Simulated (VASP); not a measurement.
# GdBi (Fm-3m) in VASP: settings compared

Aim: see how the results for GdBi move with the level of theory and the settings. Levels: BLYP+D3(BJ), PBEsol+D3(BJ), PBEsol. Tasks: relaxation of cell and atoms, single point.

Everything below comes from runs of VASP 6.6.1. Logs are shortened: lines on timing, memory, paths and dates and some standing lists are left out, and cuts for length are marked.

## (1) The cell of the first run

It takes space group Fm-3m (No. 225, cubic). Conventional cell: a = 6.388 Å, b = 6.388 Å, c = 6.388 Å, α = 90.00°, β = 90.00°, γ = 90.00°. Within 4.2 Å of Gd (site symmetry m-3m) lie 6 Bi at 3.19 Å. Within 4.2 Å of Bi (site symmetry m-3m) lie 6 Gd at 3.19 Å.

## (2) Relaxation of cell and atoms, BLYP+D3(BJ), collinear spin, ferromagnetic start

The input, INCAR:

```
PREC     = Accurate       # precision mode
ENCUT    = 600            # plane-wave cutoff, eV
EDIFF    = 1E-7           # SCF threshold, eV
ISMEAR   = -1             # smearing method
SIGMA    = 0.1            # smearing width, eV
LREAL    = False          # projectors in reciprocal space
LASPH    = True           # aspherical terms in the spheres
NELM     = 200            # most SCF steps
ALGO     = Normal         # electronic algorithm
ISIF     = 3              # what is computed and relaxed
LWAVE    = False          # write WAVECAR
LCHARG   = False          # write CHGCAR
ISPIN    = 2              # spin polarisation
MAGMOM   = 4.9 0          # initial moments
LORBIT   = 11             # projections on sites
LMAXMIX  = 6              # l up to which the mixer works
GGA      = B5             # functional
ALDAX    = 1.0          
AGGAX    = 1.0          
AGGAC    = 1.0          
ALDAC    = 0.0          
IVDW     = 12             # dispersion correction
VDW_S6   = 1.0          
VDW_S8   = 2.6996       
VDW_A1   = 0.4298       
VDW_A2   = 4.2359       
IBRION   = 2              # ionic algorithm
NSW      = 80             # ionic steps
EDIFFG   = -0.005         # ionic threshold
GGA_COMPAT= False        
NELMIN   = 4
```

The input, KPOINTS:

```
regular mesh
0
Gamma
  9 9 9
```

The input, POSCAR:

```
GdBi
1.0
    0.0000000000      3.1941487450      3.1941487450
    3.1941487450      0.0000000000      3.1941487450
    3.1941487450      3.1941487450      0.0000000000
Gd Bi
1 1
Direct
    0.0000000000      0.0000000000      0.0000000000
    0.5000000000      0.5000000000      0.5000000000
```

Potentials or basis: VASP PAW PBE potentials, release 64 (Gd, Bi_d).

Run with:

```sh
> cat potpaw_PBE.64/Gd/POTCAR potpaw_PBE.64/Bi_d/POTCAR > POTCAR
> mpirun -np 1 vasp_std > vasp.out
```

OUTCAR:

```text
PREC = Accurate
   ENCUT = 600
   EDIFF = 1E-7
   ISMEAR = -1
   LREAL = False
   LASPH = True
   NELM = 200
   ISIF = 3
   ISPIN = 2
   LORBIT = 11
   GGA = B5
   IVDW = 12
   IBRION = 2
   NSW = 80
   EDIFFG = -0.005
   NELMIN = 4
 IVDW          = 12

 ion  position               nearest neighbor table
   1  0.000  0.000  0.000-   2 3.19   2 3.19   2 3.19   2 3.19   2 3.19   2 3.19
   2  0.500  0.500  0.500-   1 3.19   1 3.19   1 3.19   1 3.19   1 3.19   1 3.19

  LATTYP: Found a face centered cubic cell.
 ALAT       =     6.3882974900

  Lattice vectors:

 A1 = (   0.0000000000,   3.1941487450,   3.1941487450)
 A2 = (   3.1941487450,   0.0000000000,   3.1941487450)
 A3 = (   3.1941487450,   3.1941487450,   0.0000000000)

Analysis of symmetry for initial positions (statically):
=====================================================================
 Subroutine PRICEL returns:
 Original cell was already a primitive cell.

 Routine SETGRP: Setting up the symmetry group for a
 face centered cubic supercell.

 Subroutine GETGRP returns: Found 48 space group operations
 (whereof 48 operations were pure point group operations)
 out of a pool of 48 trial point group operations.

The static configuration has the point symmetry O_h .

Analysis of symmetry for dynamics (positions and initial velocities):
=====================================================================
 Subroutine PRICEL returns:
 Original cell was already a primitive cell.

 Routine SETGRP: Setting up the symmetry group for a
 face centered cubic supercell.

 Subroutine GETGRP returns: Found 48 space group operations
 (whereof 48 operations were pure point group operations)
 out of a pool of 48 trial point group operations.

The dynamic configuration has the point symmetry O_h .

Analysis of structural, dynamic, and magnetic symmetry:
=====================================================================
 Subroutine PRICEL returns:
 Original cell was already a primitive cell.

 Routine SETGRP: Setting up the symmetry group for a
 face centered cubic supercell.

 Subroutine GETGRP returns: Found 48 space group operations
 (whereof 48 operations were pure point group operations)
 out of a pool of 48 trial point group operations.

The overall configuration has the point symmetry O_h .

 Subroutine INISYM returns: Found 48 space group operations
 (whereof 48 operations are pure point group operations),
 and found     1 'primitive' translations

----------------------------------------------------------------------------------------

                                     Primitive cell

  volume of cell :      65.1772

  direct lattice vectors                    reciprocal lattice vectors
     0.000000000  3.194148745  3.194148745    -0.156536229  0.156536229  0.156536229
     3.194148745  0.000000000  3.194148745     0.156536229 -0.156536229  0.156536229
     3.194148745  3.194148745  0.000000000     0.156536229  0.156536229 -0.156536229

  length of vectors
     4.517208475  4.517208475  4.517208475     0.271128702  0.271128702  0.271128702

  position of ions in fractional coordinates (direct lattice)
     0.000000000  0.000000000  0.000000000
     0.500000000  0.500000000  0.500000000

  ion indices of the primitive-cell ions
   primitive index   ion index
                 1           1
                 2           2

----------------------------------------------------------------------------------------

 KPOINTS: regular mesh

Automatic generation of k-mesh.
 Grid dimensions read from file:
 generate k-points for:    9    9    9

 Generating k-lattice:

  Cartesian coordinates                     Fractional coordinates (reciprocal lattice)
    -0.017392914  0.017392914  0.017392914     0.111111111  0.000000000  0.000000000
     0.017392914 -0.017392914  0.017392914     0.000000000  0.111111111  0.000000000
     0.017392914  0.017392914 -0.017392914     0.000000000  0.000000000  0.111111111

  Length of vectors
     0.030125411  0.030125411  0.030125411

  Shift w.r.t. Gamma in fractional coordinates (k-lattice)
     0.000000000  0.000000000  0.000000000

 Subroutine IBZKPT returns following result:
 ===========================================

 Found     35 irreducible k-points:

 Following reciprocal coordinates:
            Coordinates               Weight
  0.000000  0.000000  0.000000      1.000000
  0.111111  0.000000  0.000000      8.000000
  0.222222  0.000000  0.000000      8.000000
  0.333333  0.000000  0.000000      8.000000
  0.444444  0.000000  0.000000      8.000000
  0.111111  0.111111  0.000000      6.000000
[... 16 lines left out ...]
 -0.333333  0.333333  0.000000     12.000000
  0.444444  0.444444  0.000000      6.000000
 [... further k-points ...]
   k-points           NKPTS =     35   k-points in BZ     NKDIM =     35   number of bands    NBANDS=     22
   number of dos      NEDOS =    301   number of ions     NIONS =      2
   total plane-waves  NPLWV =  46656
[... 47 lines left out ...]
 spin polarized calculation
  energy-cutoff  :      600.00
  volume of cell :       65.18
 maximum number of plane-waves:      2188
   NGX = 17   NGY = 17   NGZ = 17

--------------------------------------- Ionic step        1  -------------------------------------------

 number of electron      33.0000011 magnetization       6.9250854

 Free energy of the ion-electron system (eV)
  ---------------------------------------------------
  ext. energy  EPLUGINS =         0.00000000
  ---------------------------------------------------
  free energy    TOTEN  =       -15.72807925 eV

  energy without entropy =      -15.69480766  energy(sigma->0) =      -15.71144346

------------------------ aborting loop because EDIFF is reached ----------------------------------------

 Edisp (eV)   -2.31999

 E8    (eV) :    -1.8319

  FORCE on cell =-STRESS in cart. coord.  units (eV):
  Direction    XX          YY          ZZ          XY          YZ          ZX
  --------------------------------------------------------------------------------------
  -------------------------------------------------------------------------------------
  Total      -0.82949    -0.82949    -0.82949     0.00000     0.00000     0.00000
  in kB     -20.39034   -20.39034   -20.39034     0.00000     0.00000     0.00000
  external pressure =      -20.39 kB  Pullay stress =        0.00 kB

 VOLUME and BASIS-vectors are now :
 -----------------------------------------------------------------------------
  energy-cutoff  :      600.00
  volume of cell :       65.18
      direct lattice vectors                 reciprocal lattice vectors
     0.000000000  3.194148745  3.194148745    -0.156536229  0.156536229  0.156536229
     3.194148745  0.000000000  3.194148745     0.156536229 -0.156536229  0.156536229
     3.194148745  3.194148745  0.000000000     0.156536229  0.156536229 -0.156536229
[... 41 lines left out ...]
 POSITION                                       TOTAL-FORCE (eV/Angst)
 -----------------------------------------------------------------------------------
      3.13024      3.13024      6.26048        -0.000000      0.000000      0.000000
      3.13024      3.13024      3.13024         0.000000     -0.000000     -0.000000
 -----------------------------------------------------------------------------------
    total drift:                                0.000000      0.000000      0.000000

  FREE ENERGIE OF THE ION-ELECTRON SYSTEM (eV)
  ---------------------------------------------------
  free  energy   TOTEN  =       -18.0609854454 eV

  energy  without entropy=      -18.0345175167  energy(sigma->0) =      -18.04775148

--------------------------------------- Ionic step        3  -------------------------------------------

 number of electron      32.9999998 magnetization       6.9359007

 Free energy of the ion-electron system (eV)
  ---------------------------------------------------
  ext. energy  EPLUGINS =         0.00000000
  ---------------------------------------------------
  free energy    TOTEN  =       -15.64822847 eV

  energy without entropy =      -15.61963110  energy(sigma->0) =      -15.63392979

 E-fermi :   5.6258     XC(G=0):  -9.4950

 val. band max:        5.6201154570   @ k =   0.3333   0.3333   0.0000
 cond. band min:       5.7815481396   @ k =   0.4444   0.4444   0.0000
 fundamental gap:      0.1614326826
 Fermi energy:         5.6257783066

 spin component 1

 k-point     1 :       0.0000    0.0000    0.0000
  band No.  band energies     occupation
      1     -39.3583      1.00000
      2     -16.8959      1.00000
      3     -16.8959      1.00000
      4     -16.8959      1.00000
      5     -16.1199      1.00000
      6     -16.1199      1.00000
[... 14 lines left out ...]
     21       6.7568      0.00001
     22       6.7568      0.00001
[... 554 lines left out ...]
      2     -16.9940      1.00000
      3     -16.9309      1.00000
      4     -16.9309      1.00000
      5     -16.1118      1.00000
      6     -16.0996      1.00000
[... 14 lines left out ...]
     21       5.3826      0.91920
     22       8.1972      0.00000

 [... further k-points ...]

 spin component 2

 k-point     1 :       0.0000    0.0000    0.0000
  band No.  band energies     occupation
      1     -36.4289      1.00000
      2     -16.1282      1.00000
      3     -16.1282      1.00000
      4     -16.0667      1.00000
      5     -16.0667      1.00000
      6     -16.0667      1.00000
[... 14 lines left out ...]
     21       7.4377      0.00000
     22       7.4377      0.00000
[... 601 lines left out ...]
 POSITION                                       TOTAL-FORCE (eV/Angst)
 -----------------------------------------------------------------------------------
      0.00000      0.00000      0.00000         0.000000     -0.000000     -0.000000
      3.15104      3.15104      3.15104         0.000000      0.000000      0.000000
 -----------------------------------------------------------------------------------
    total drift:                                0.000000      0.000000      0.000000

  FREE ENERGIE OF THE ION-ELECTRON SYSTEM (eV)
  ---------------------------------------------------
  free  energy   TOTEN  =       -18.0655017819 eV

  energy  without entropy=      -18.0369044033  energy(sigma->0) =      -18.05120309

 reached required accuracy - stopping structural energy minimisation

 total charge

# of ion       s       p       d       f       tot
--------------------------------------------------
    1        2.026   5.596   0.524   7.067  15.213
    2        1.435   1.814   9.886   0.000  13.135
--------------------------------------------------
tot          3.461   7.410  10.410   7.067  28.348

 magnetization (x)

# of ion       s       p       d       f       tot
--------------------------------------------------
    1       -0.004  -0.076   0.080   6.737   6.737
    2       -0.004  -0.046   0.004   0.000  -0.046
--------------------------------------------------
tot         -0.008  -0.122   0.084   6.737   6.691
```

Wall time 11 min (1 thread of Intel Xeon 6975P-C (Granite Rapids), shared host); peak memory 0.36 GiB.

What came out:

```yaml
Free_energy: -18.0655 eV
Relaxed_volume: 31.29 Å³/atom
Relaxed_cell: a = 4.456 Å, b = 4.456 Å, c = 4.456 Å, α = 60.00°, β = 60.00°, γ = 60.00°
Space_group_after_relaxing_to_0.1_Å: Fm-3m (No. 225)
Energy_gained_by_relaxing: 8.7 meV/atom
Ionic_steps: 3
Pressure_after_relaxing: 0.0 GPa
Net_moment: 6.94 μB per cell
Site_moments: Gd +6.74; Bi -0.05 μB
Valence_electrons_inside_the_program's_atomic_spheres: Gd 15.21; Bi 13.13
Dispersion_energy_per_atom: -1.209 eV
```

The path:
```csv
step,energy change (eV),largest force (eV/Å),pressure (GPa),volume (Å³)
1,0.0000,0.0000,-2.04,65.18
2,-0.0129,0.0000,1.17,61.34
3,-0.0174,0.0000,0.01,62.57
```

Final structure:
```
CELL_PARAMETERS angstrom
0.00000 3.15104 3.15104
3.15104 0.00000 3.15104
3.15104 3.15104 0.00000
ATOMIC_POSITIONS crystal
Gd 0.00000 0.00000 0.00000
Bi 0.50000 0.50000 0.50000
```

Caveat: the PAW data sets were made with another functional, which shifts forces and pressure a little; spin-orbit coupling is left out, which moves the levels of the heavy elements; semilocal functionals describe open f shells poorly, which spoils levels, moments and volumes.

## (3) Single point, PBEsol+D3(BJ), collinear spin, ferromagnetic start

This run uses another cell than the first one, of 29.74 Å³/atom.

The input, INCAR:

```
ALGO = Normal
EDIFF = 1E-6
ENCUT = 600
GGA = PS
GGA_COMPAT = False
ISIF = 2
ISMEAR = -1
ISPIN = 2
IVDW = 12
LASPH = True
LCHARG = False
LMAXMIX = 6
LORBIT = 11
LREAL = False
LWAVE = False
MAGMOM = 4.9 0
NBANDS = 28
NELM = 200
PREC = Accurate
SIGMA = 0.1
```

The input, KPOINTS:

```
k-points
0
Gamma
  9 9 9
```

The input, POSCAR:

```
GdBi
1.0
    0.0000000000      3.0983046538      3.0983046538
    3.0983046538      0.0000000000      3.0983046538
    3.0983046538      3.0983046538      0.0000000000
Gd Bi
1 1
Direct
    0.0000000000      0.0000000000      0.0000000000
    0.5000000000      0.5000000000      0.5000000000
```

Potentials or basis: VASP PAW PBE potentials, release 64 (Gd, Bi_d).

Run with:

```sh
> cat potpaw_PBE.64/Gd/POTCAR potpaw_PBE.64/Bi_d/POTCAR > POTCAR
> mpirun -np 1 vasp_std > vasp.out
```

It took 2.9 min on 1 thread of Intel Xeon 6975P-C (Granite Rapids), shared host; peak memory 0.34 GiB.

The run converged. Its results:

* Free energy: -19.3515 eV
* Pressure: -0.1 GPa
* Net moment: 6.96 μB per cell
* Site moments: Gd +6.77; Bi -0.05 μB
* Valence electrons inside the program's atomic spheres: Gd 15.20; Bi 13.11
* Dispersion energy per atom: -0.551 eV

Levels at points of the mesh, in eV from the Fermi level:
Spin up:
```csv
k point,band 18,band 19,band 20,band 21,band 22,band 23
"(0.00, 0.00, 0.00)",0.99,0.99,0.99,1.27,1.27,1.27
```
Spin down:
```csv
k point,band 11,band 12,band 13,band 14,band 15,band 16
"(0.00, 0.00, 0.00)",-0.05,-0.05,-0.05,0.55,0.72,0.72
```

Caveat: the PAW data sets were made with another functional, which shifts forces and pressure a little; spin-orbit coupling is left out, which moves the levels of the heavy elements; semilocal functionals describe open f shells poorly, which spoils levels, moments and volumes. The state reached can hang on the start; a lower one may exist.

## (4) Single point, PBEsol, collinear spin, ferromagnetic start

This run uses another cell than the first one, of 31.26 Å³/atom.

The input, INCAR:

```
  ALGO = Normal
  EDIFF = 1E-6
  ENCUT = 600
  GGA = PS
  GGA_COMPAT = F
  ISIF = 2
  ISMEAR = -1
  ISPIN = 2
  LASPH = T
  LCHARG = F
  LMAXMIX = 6
  LORBIT = 11
  LREAL = F
  LWAVE = F
  MAGMOM = 4.9 0
  NBANDS = 28
  NELM = 200
  PREC = Accurate
  SIGMA = 0.1
```

KPOINTS is that of step 3.

The input, POSCAR:

```
GdBi
1.0
    0.0000000000      3.1501954061      3.1501954061
    3.1501954061      0.0000000000      3.1501954061
    3.1501954061      3.1501954061      0.0000000000
Gd Bi
1 1
Direct
    0.0000000000      0.0000000000      0.0000000000
    0.5000000000      0.5000000000      0.5000000000
```

Run with:

```sh
> cat potpaw_PBE.64/Gd/POTCAR potpaw_PBE.64/Bi_d/POTCAR > POTCAR
> mpirun -np 1 vasp_std > vasp.out
```

It took 3.9 min on 1 thread of Intel Xeon 6975P-C (Granite Rapids), shared host; peak memory 0.34 GiB.

It converged, with:

| Property | Result |
| --- | --- |
| Free energy | -18.2776 eV |
| Pressure | 0.5 GPa |
| Band gap on the k mesh | zero (filled and empty bands overlap) |
| Net moment | 6.97 μB per cell |
| Site moments | Gd +6.75; Bi -0.05 μB |
| Valence electrons inside the program's atomic spheres | Gd 15.19; Bi 13.06 |

Levels at points of the mesh, in eV from the Fermi level:
Spin up:
| k point | band 17 | band 18 | band 19 | band 20 | band 21 | band 22 | band 23 | band 24 |
| --- | --- | --- | --- | --- | --- | --- | --- | --- |
| (0.00, 0.00, 0.00) | -4.64 | 1.04 | 1.04 | 1.04 | 1.21 | 1.21 | 1.21 | 1.82 |
Spin down:
| k point | band 11 | band 12 | band 13 | band 14 | band 15 | band 16 |
| --- | --- | --- | --- | --- | --- | --- |
| (0.00, 0.00, 0.00) | -0.06 | -0.06 | -0.06 | 0.47 | 0.62 | 0.62 |

Caveat: the PAW data sets were made with another functional, which shifts forces and pressure a little; spin-orbit coupling is left out, which moves the levels of the heavy elements; semilocal functionals describe open f shells poorly, which spoils levels, moments and volumes. The state reached can hang on the start; a lower one may exist.

## (5) Single point, BLYP+D3(BJ), collinear spin, ferromagnetic start

This run uses another cell than the first one, of 31.19 Å³/atom.

The input, INCAR:

```
SYSTEM = GdBi
PREC = Accurate
ENCUT = 600
EDIFF = 1E-6
ISMEAR = -1
SIGMA = 0.1
LREAL = .FALSE.
LASPH = .TRUE.
NELM = 200
ALGO = Normal
ISIF = 2
LWAVE = .FALSE.
LCHARG = .FALSE.
ISPIN = 2
MAGMOM = 4.9 0
LORBIT = 11
LMAXMIX = 6
GGA = B5
ALDAX = 1.0
AGGAX = 1.0
AGGAC = 1.0
ALDAC = 0.0
IVDW = 12
VDW_S6 = 1.0
VDW_S8 = 2.6996
VDW_A1 = 0.4298
VDW_A2 = 4.2359
NBANDS = 28
GGA_COMPAT = .FALSE.
```

The input, KPOINTS:

```
regular mesh
0
G
  9 9 9
  0 0 0
```

The input, POSCAR:

```
GdBi
1.0
    0.0000000000      3.1479098316      3.1479098316
    3.1479098316      0.0000000000      3.1479098316
    3.1479098316      3.1479098316      0.0000000000
Gd Bi
1 1
Direct
    0.0000000000      0.0000000000      0.0000000000
    0.5000000000      0.5000000000      0.5000000000
```

Run with:

```sh
> cat potpaw_PBE.64/Gd/POTCAR potpaw_PBE.64/Bi_d/POTCAR > POTCAR
> mpirun -np 1 vasp_std > vasp.out
```

Wall time 2.7 min (1 thread of Intel Xeon 6975P-C (Granite Rapids), shared host); peak memory 0.34 GiB.

It converged, with:

```yaml
Free_energy: -18.0645 eV
Pressure: 0.2 GPa
Net_moment: 6.94 μB per cell
Site_moments: Gd +6.74; Bi -0.05 μB
Valence_electrons_inside_the_program's_atomic_spheres: Gd 15.21; Bi 13.14
Dispersion_energy_per_atom: -1.212 eV
```

Levels at points of the mesh, in eV from the Fermi level:
Spin up:
```csv
k point,band 16,band 17,band 18,band 19,band 20,band 21,band 22,band 23,band 24,band 25
"(0.00, 0.00, 0.00)",-4.54,-4.54,1.10,1.10,1.10,1.14,1.14,1.14,1.82,1.82
```
Spin down:
```
           k point  band 10  band 11  band 12  band 13  band 14  band 15  band 16  band 17
(0.00, 0.00, 0.00)   -11.08    -0.12    -0.12    -0.12     0.45     0.60     0.60     0.60
```

Caveat: the PAW data sets were made with another functional, which shifts forces and pressure a little; spin-orbit coupling is left out, which moves the levels of the heavy elements; semilocal functionals describe open f shells poorly, which spoils levels, moments and volumes. The state reached can hang on the start; a lower one may exist.

## (6) The runs side by side

```tsv
task	level	cell	gap on the mesh (eV)	pressure (GPa)	moment (μB)
relaxation of cell and atoms	BLYP+D3(BJ)	relaxed from a = 4.517 Å, angles 60.0°, 2 atoms	none	0.0	6.94
single point	PBEsol+D3(BJ)	a = 4.382 Å, angles 60.0°, 2 atoms	none	-0.1	6.96
single point	PBEsol	a = 4.455 Å, angles 60.0°, 2 atoms	none	0.5	6.97
single point	BLYP+D3(BJ)	a = 4.452 Å, angles 60.0°, 2 atoms	none	0.2	6.94
```

Alike in all rows: potentials or basis VASP PAW PBE potentials, release 64 (Gd, Bi_d); spin collinear, ferromagnetic start; k mesh 9 × 9 × 9; cutoff (eV) 600; smearing fermi-dirac 0.1 eV.

Caveats: the PAW data sets were made with another functional, which shifts forces and pressure a little; spin-orbit coupling is left out, which moves the levels of the heavy elements; semilocal functionals describe open f shells poorly, which spoils levels, moments and volumes.

Absolute energies hang on the potentials; compare differences alone.
